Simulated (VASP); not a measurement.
# HgPd (Potarite) (P4/mmm) in VASP: further runs

HgPd (Potarite) is run at these levels: LDA, PBEsol, BLYP; tasks: single point.

All numbers are computed with VASP 6.6.1; they aren't measurements. Logs are shortened: lines on timing, memory, paths and dates and some standing lists are left out, and cuts for length are marked.

### 1 The cell of the first run

Symmetry: P4/mmm, No. 123, tetragonal system. The conventional cell has a = 3.026 Å, b = 3.026 Å, c = 3.702 Å, α = 90.00°, β = 90.00°, γ = 90.00°. Within 3.7 Å of Hg (site symmetry 4/mmm) lie 8 Pd at 2.83 Å and 4 Hg at 3.03 Å. Within 3.7 Å of Pd (site symmetry 4/mmm) lie 8 Hg at 2.83 Å and 4 Pd at 3.03 Å.

### 2 Single point, LDA

Input file INCAR:

```
SYSTEM = HgPd
PREC = Accurate
ENCUT = 540
EDIFF = 1E-6
ISMEAR = -1
SIGMA = 0.05
LREAL = .False.
LASPH = .True.
NELM = 120
ALGO = Normal
ISIF = 2
LWAVE = .False.
LCHARG = .False.
NBANDS = 26
GGA_COMPAT = .False.
```

Input file KPOINTS:

```
Automatic mesh
0
Gamma
  4 4 4
  0 0 0
```

Input file POSCAR:

```
HgPd
1.0
    3.0260000000      0.0000000000      0.0000000000
    0.0000000000      3.0260000000      0.0000000000
    0.0000000000      0.0000000000      3.7020000000
Hg Pd
1 1
Direct
    0.0000000000      0.0000000000      0.0000000000
    0.5000000000      0.5000000000      0.5000000000
```

Potentials or basis: VASP PAW LDA potentials, release 64 (Hg_sv_GW, Pd_sv_GW).

The run is started by

```console
> cat potpaw_LDA.64/Hg_sv_GW/POTCAR potpaw_LDA.64/Pd_sv_GW/POTCAR > POTCAR
> mpirun -np 1 vasp_std > vasp.out
```

OUTCAR:

```text
SYSTEM = HgPd
   PREC = Accurate
   ENCUT = 540
   EDIFF = 1E-6
   ISMEAR = -1
   LREAL = .False.
   LASPH = .True.
   NELM = 120
   ISIF = 2

 ion  position               nearest neighbor table
   1  0.000  0.000  0.000-   2 2.83   2 2.83   2 2.83   2 2.83   2 2.83   2 2.83   2 2.83   2 2.83

   2  0.500  0.500  0.500-   1 2.83   1 2.83   1 2.83   1 2.83   1 2.83   1 2.83   1 2.83   1 2.83

  LATTYP: Found a simple tetragonal cell.
 ALAT       =     3.0260000000
 C/A-ratio  =     1.2233972241

  Lattice vectors:

 A1 = (   3.0260000000,   0.0000000000,   0.0000000000)
 A2 = (   0.0000000000,   3.0260000000,   0.0000000000)
 A3 = (   0.0000000000,   0.0000000000,   3.7020000000)

Analysis of symmetry for initial positions (statically):
=====================================================================
 Subroutine PRICEL returns:
 Original cell was already a primitive cell.

 Routine SETGRP: Setting up the symmetry group for a
 simple tetragonal supercell.

 Subroutine GETGRP returns: Found 16 space group operations
 (whereof 16 operations were pure point group operations)
 out of a pool of 16 trial point group operations.

The static configuration has the point symmetry D_4h.

Analysis of symmetry for dynamics (positions and initial velocities):
=====================================================================
 Subroutine PRICEL returns:
 Original cell was already a primitive cell.

 Routine SETGRP: Setting up the symmetry group for a
 simple tetragonal supercell.

 Subroutine GETGRP returns: Found 16 space group operations
 (whereof 16 operations were pure point group operations)
 out of a pool of 16 trial point group operations.

The dynamic configuration has the point symmetry D_4h.

 Subroutine INISYM returns: Found 16 space group operations
 (whereof 16 operations are pure point group operations),
 and found     1 'primitive' translations

----------------------------------------------------------------------------------------

                                     Primitive cell

  volume of cell :      33.8980

  direct lattice vectors                    reciprocal lattice vectors
     3.026000000  0.000000000  0.000000000     0.330469266  0.000000000  0.000000000
     0.000000000  3.026000000  0.000000000     0.000000000  0.330469266  0.000000000
     0.000000000  0.000000000  3.702000000     0.000000000  0.000000000  0.270124257

  length of vectors
     3.026000000  3.026000000  3.702000000     0.330469266  0.330469266  0.270124257

  position of ions in fractional coordinates (direct lattice)
[... 71 lines left out ...]
   NELM   =    120;   NELMIN=  2; NELMDL= -5     # of ELM steps
   EDIFF  = 0.1E-05   stopping-criterion for ELM
   LREAL  =      F    real-space projection
   EDIFFG = 0.1E-04   stopping-criterion for IOM
   NSW    =      0    number of steps for IOM
   IBRION =     -1    ionic relax: 0-MD 1-quasi-New 2-CG
   NFREE  =      0    steps in history (QN), initial steepest desc. (CG)
   ISIF   =      2    stress and relaxation
   ISYM   =      2    0-nonsym 1-usesym 2-fastsym
   POTIM  = 0.5000    time-step for ionic-motion
   TEBEG  =    0.0;   TEEND  =   0.0 temperature during run
   PSTRESS=    0.0 pullay stress
   NELECT =      38.0000    total number of electrons
   NUPDOWN=      -1.0000    fix difference up-down
   EMIN   =  10.00;   EMAX   =-10.00  energy-range for DOS
   EFERMI =   0.00;   METHOD = LEGACY
   ISMEAR =    -1;   SIGMA  =   0.05  broadening in eV -4-tet -1-fermi 0-gaus
   EFERMI_NEDOS =   21; number of points for ismear=-14 and -15
   IALGO  =     38    algorithm
   IMIX   =      4    mixing-type and parameters
     AMIX     =   0.40;   BMIX     =  1.00
     AMIX_MAG =   1.60;   BMIX_MAG =  1.00
  volume/ion in A,a.u.               =      16.95       114.38
  Fermi-wavevector in a.u.,A,eV,Ry     =   1.700636  3.213735 39.350247  2.892162
  Thomas-Fermi vector in A             =   2.780735
   LORBIT       =      0    0 simple, 1 ext, 2 COOP (PROOUT), +10 PAW based schemes
   GGA     = CA    functional components
   LHFCALC =     F    Hartree Fock is set to
   AEXX    =    0.0000 exact exchange contribution
   IVDW    =     0    specifies the selected vdW correction
   LEPSILON=     F    determine dielectric tensor
   LRPA    =     F    only Hartree local field effects (RPA)
 non-spin polarized calculation
  energy-cutoff  :      540.00
  volume of cell :       33.90
 maximum number of plane-waves:       992
 NGX is ok and might be reduce to    24
   NGX = 11   NGY = 11   NGZ = 15

 number of electron      37.9999995 magnetization

 Free energy of the ion-electron system (eV)
  ---------------------------------------------------
  ext. energy  EPLUGINS =         0.00000000
  ---------------------------------------------------
  free energy    TOTEN  =        -6.47184524 eV

  energy without entropy =       -6.45522512  energy(sigma->0) =       -6.46353518

 E-fermi :   8.3006     XC(G=0): -13.3936

 val. band max:        8.2658394912   @ k =   0.5000   0.0000   0.2500
 cond. band min:       8.3520617990   @ k =   0.5000   0.2500   0.2500
 fundamental gap:      0.0862223078
 Fermi energy:         8.3006111392

 k-point     1 :       0.0000    0.0000    0.0000
  band No.  band energies     occupation
      1    -106.4651      2.00000
      2     -75.4963      2.00000
      3     -55.0739      2.00000
      4     -55.0605      2.00000
      5     -55.0605      2.00000
      6     -41.5051      2.00000
[... 511 lines left out ...]
     25      15.8731      0.00000
     26      15.9271      0.00000

------------------------ aborting loop because EDIFF is reached ----------------------------------------

  FORCE on cell =-STRESS in cart. coord.  units (eV):
  Direction    XX          YY          ZZ          XY          YZ          ZX
  --------------------------------------------------------------------------------------
  -------------------------------------------------------------------------------------
  Total       -1.2174262     -1.2174262     -1.2317438      0.0000000      0.0000000     -0.0000000
  in kB      -57.5412087    -57.5412087    -58.2179234      0.0000000      0.0000000     -0.0000000
  external PRESSURE =     -57.7667803 kB  Pullay stress =       0.0000000 kB

 VOLUME and BASIS-vectors are now :
 -----------------------------------------------------------------------------
  energy-cutoff  :      540.00
  volume of cell :       33.90
      direct lattice vectors                 reciprocal lattice vectors
     3.026000000  0.000000000  0.000000000     0.330469266  0.000000000  0.000000000
     0.000000000  3.026000000  0.000000000     0.000000000  0.330469266  0.000000000
     0.000000000  0.000000000  3.702000000     0.000000000  0.000000000  0.270124257

 POSITION                                       TOTAL-FORCE (eV/Angst)
 -----------------------------------------------------------------------------------
      0.00000      0.00000      0.00000         0.000000      0.000000      0.000000
      1.51300      1.51300      1.85100         0.000000      0.000000      0.000000
 -----------------------------------------------------------------------------------
    total drift:                                0.000000      0.000000     -0.000000

  FREE ENERGIE OF THE ION-ELECTRON SYSTEM (eV)
  ---------------------------------------------------
  free  energy   TOTEN  =        -6.4718452448 eV

  energy  without entropy=       -6.4552251168  energy(sigma->0) =       -6.46353518
```

OSZICAR:

```text
N       E                     dE             d eps       ncg     rms          rms(c)
DAV:   1     0.879001518603E+03    0.87900E+03   -0.22652E+04   936   0.218E+03
DAV:   2     0.734117599967E+02   -0.80559E+03   -0.76924E+03   936   0.917E+02
DAV:   3    -0.475920770461E+01   -0.78171E+02   -0.76280E+02  1440   0.286E+02
DAV:   4    -0.750827860660E+01   -0.27491E+01   -0.27333E+01  1346   0.710E+01
DAV:   5    -0.768488707398E+01   -0.17661E+00   -0.17659E+00  1446   0.154E+01    0.605E+01
DAV:   6    -0.677478689829E+01    0.91010E+00   -0.74534E+00  1324   0.385E+01    0.207E+01
DAV:   7    -0.669876589907E+01    0.76021E-01   -0.30739E+00  1362   0.366E+01    0.198E+01
DAV:   8    -0.647239134744E+01    0.22637E+00   -0.64366E-01  1364   0.130E+01    0.163E+00
DAV:   9    -0.647203324989E+01    0.35810E-03   -0.38015E-02  1428   0.268E+00    0.526E-01
DAV:  10    -0.647193458359E+01    0.98666E-04   -0.13005E-03  1348   0.419E-01    0.505E-01
DAV:  11    -0.647190928254E+01    0.25301E-04   -0.27157E-04  1292   0.360E-01    0.112E-01
DAV:  12    -0.647184426740E+01    0.65015E-04   -0.19294E-04  1312   0.224E-01    0.593E-02
DAV:  13    -0.647184527483E+01   -0.10074E-05   -0.10996E-05  1214   0.351E-02    0.459E-02
DAV:  14    -0.647184524478E+01    0.30052E-07   -0.34438E-07   626   0.111E-02
   1 F= -.64718452E+01 E0= -.64635352E+01  d E =-.166201E-01
```

stdout:

```text
POSCAR found type information on POSCAR HgPd
 POSCAR found :  2 types and       2 ions
 scaLAPACK will be used
 LDA part: xc-table for (Slater(with rela. corr.)+CA(PZ))
 , standard interpolation
 POSCAR, INCAR and KPOINTS ok, starting setup
 FFT: planning ... GRIDC
 FFT: planning ... GRID_SOFT
 FFT: planning ... GRID
 WAVECAR not read
 entering main loop
```

Run time: 9.8 s. Hardware: 1 thread of Intel Xeon 6975P-C (Granite Rapids), shared host; peak memory 0.16 GiB.

What came out:

```yaml
Free_energy: -6.4718 eV
Pressure: -5.8 GPa
Band_gap_on_the_k_mesh: zero (band 19 reaches 10.69 eV, above the bottom of band 20 at 6.68 eV)
```

Caveat: the k points lie up to 0.52 Å⁻¹ apart; spin-orbit coupling is left out, which moves the levels of the heavy elements.

(Part 1 of 2 ends here.)
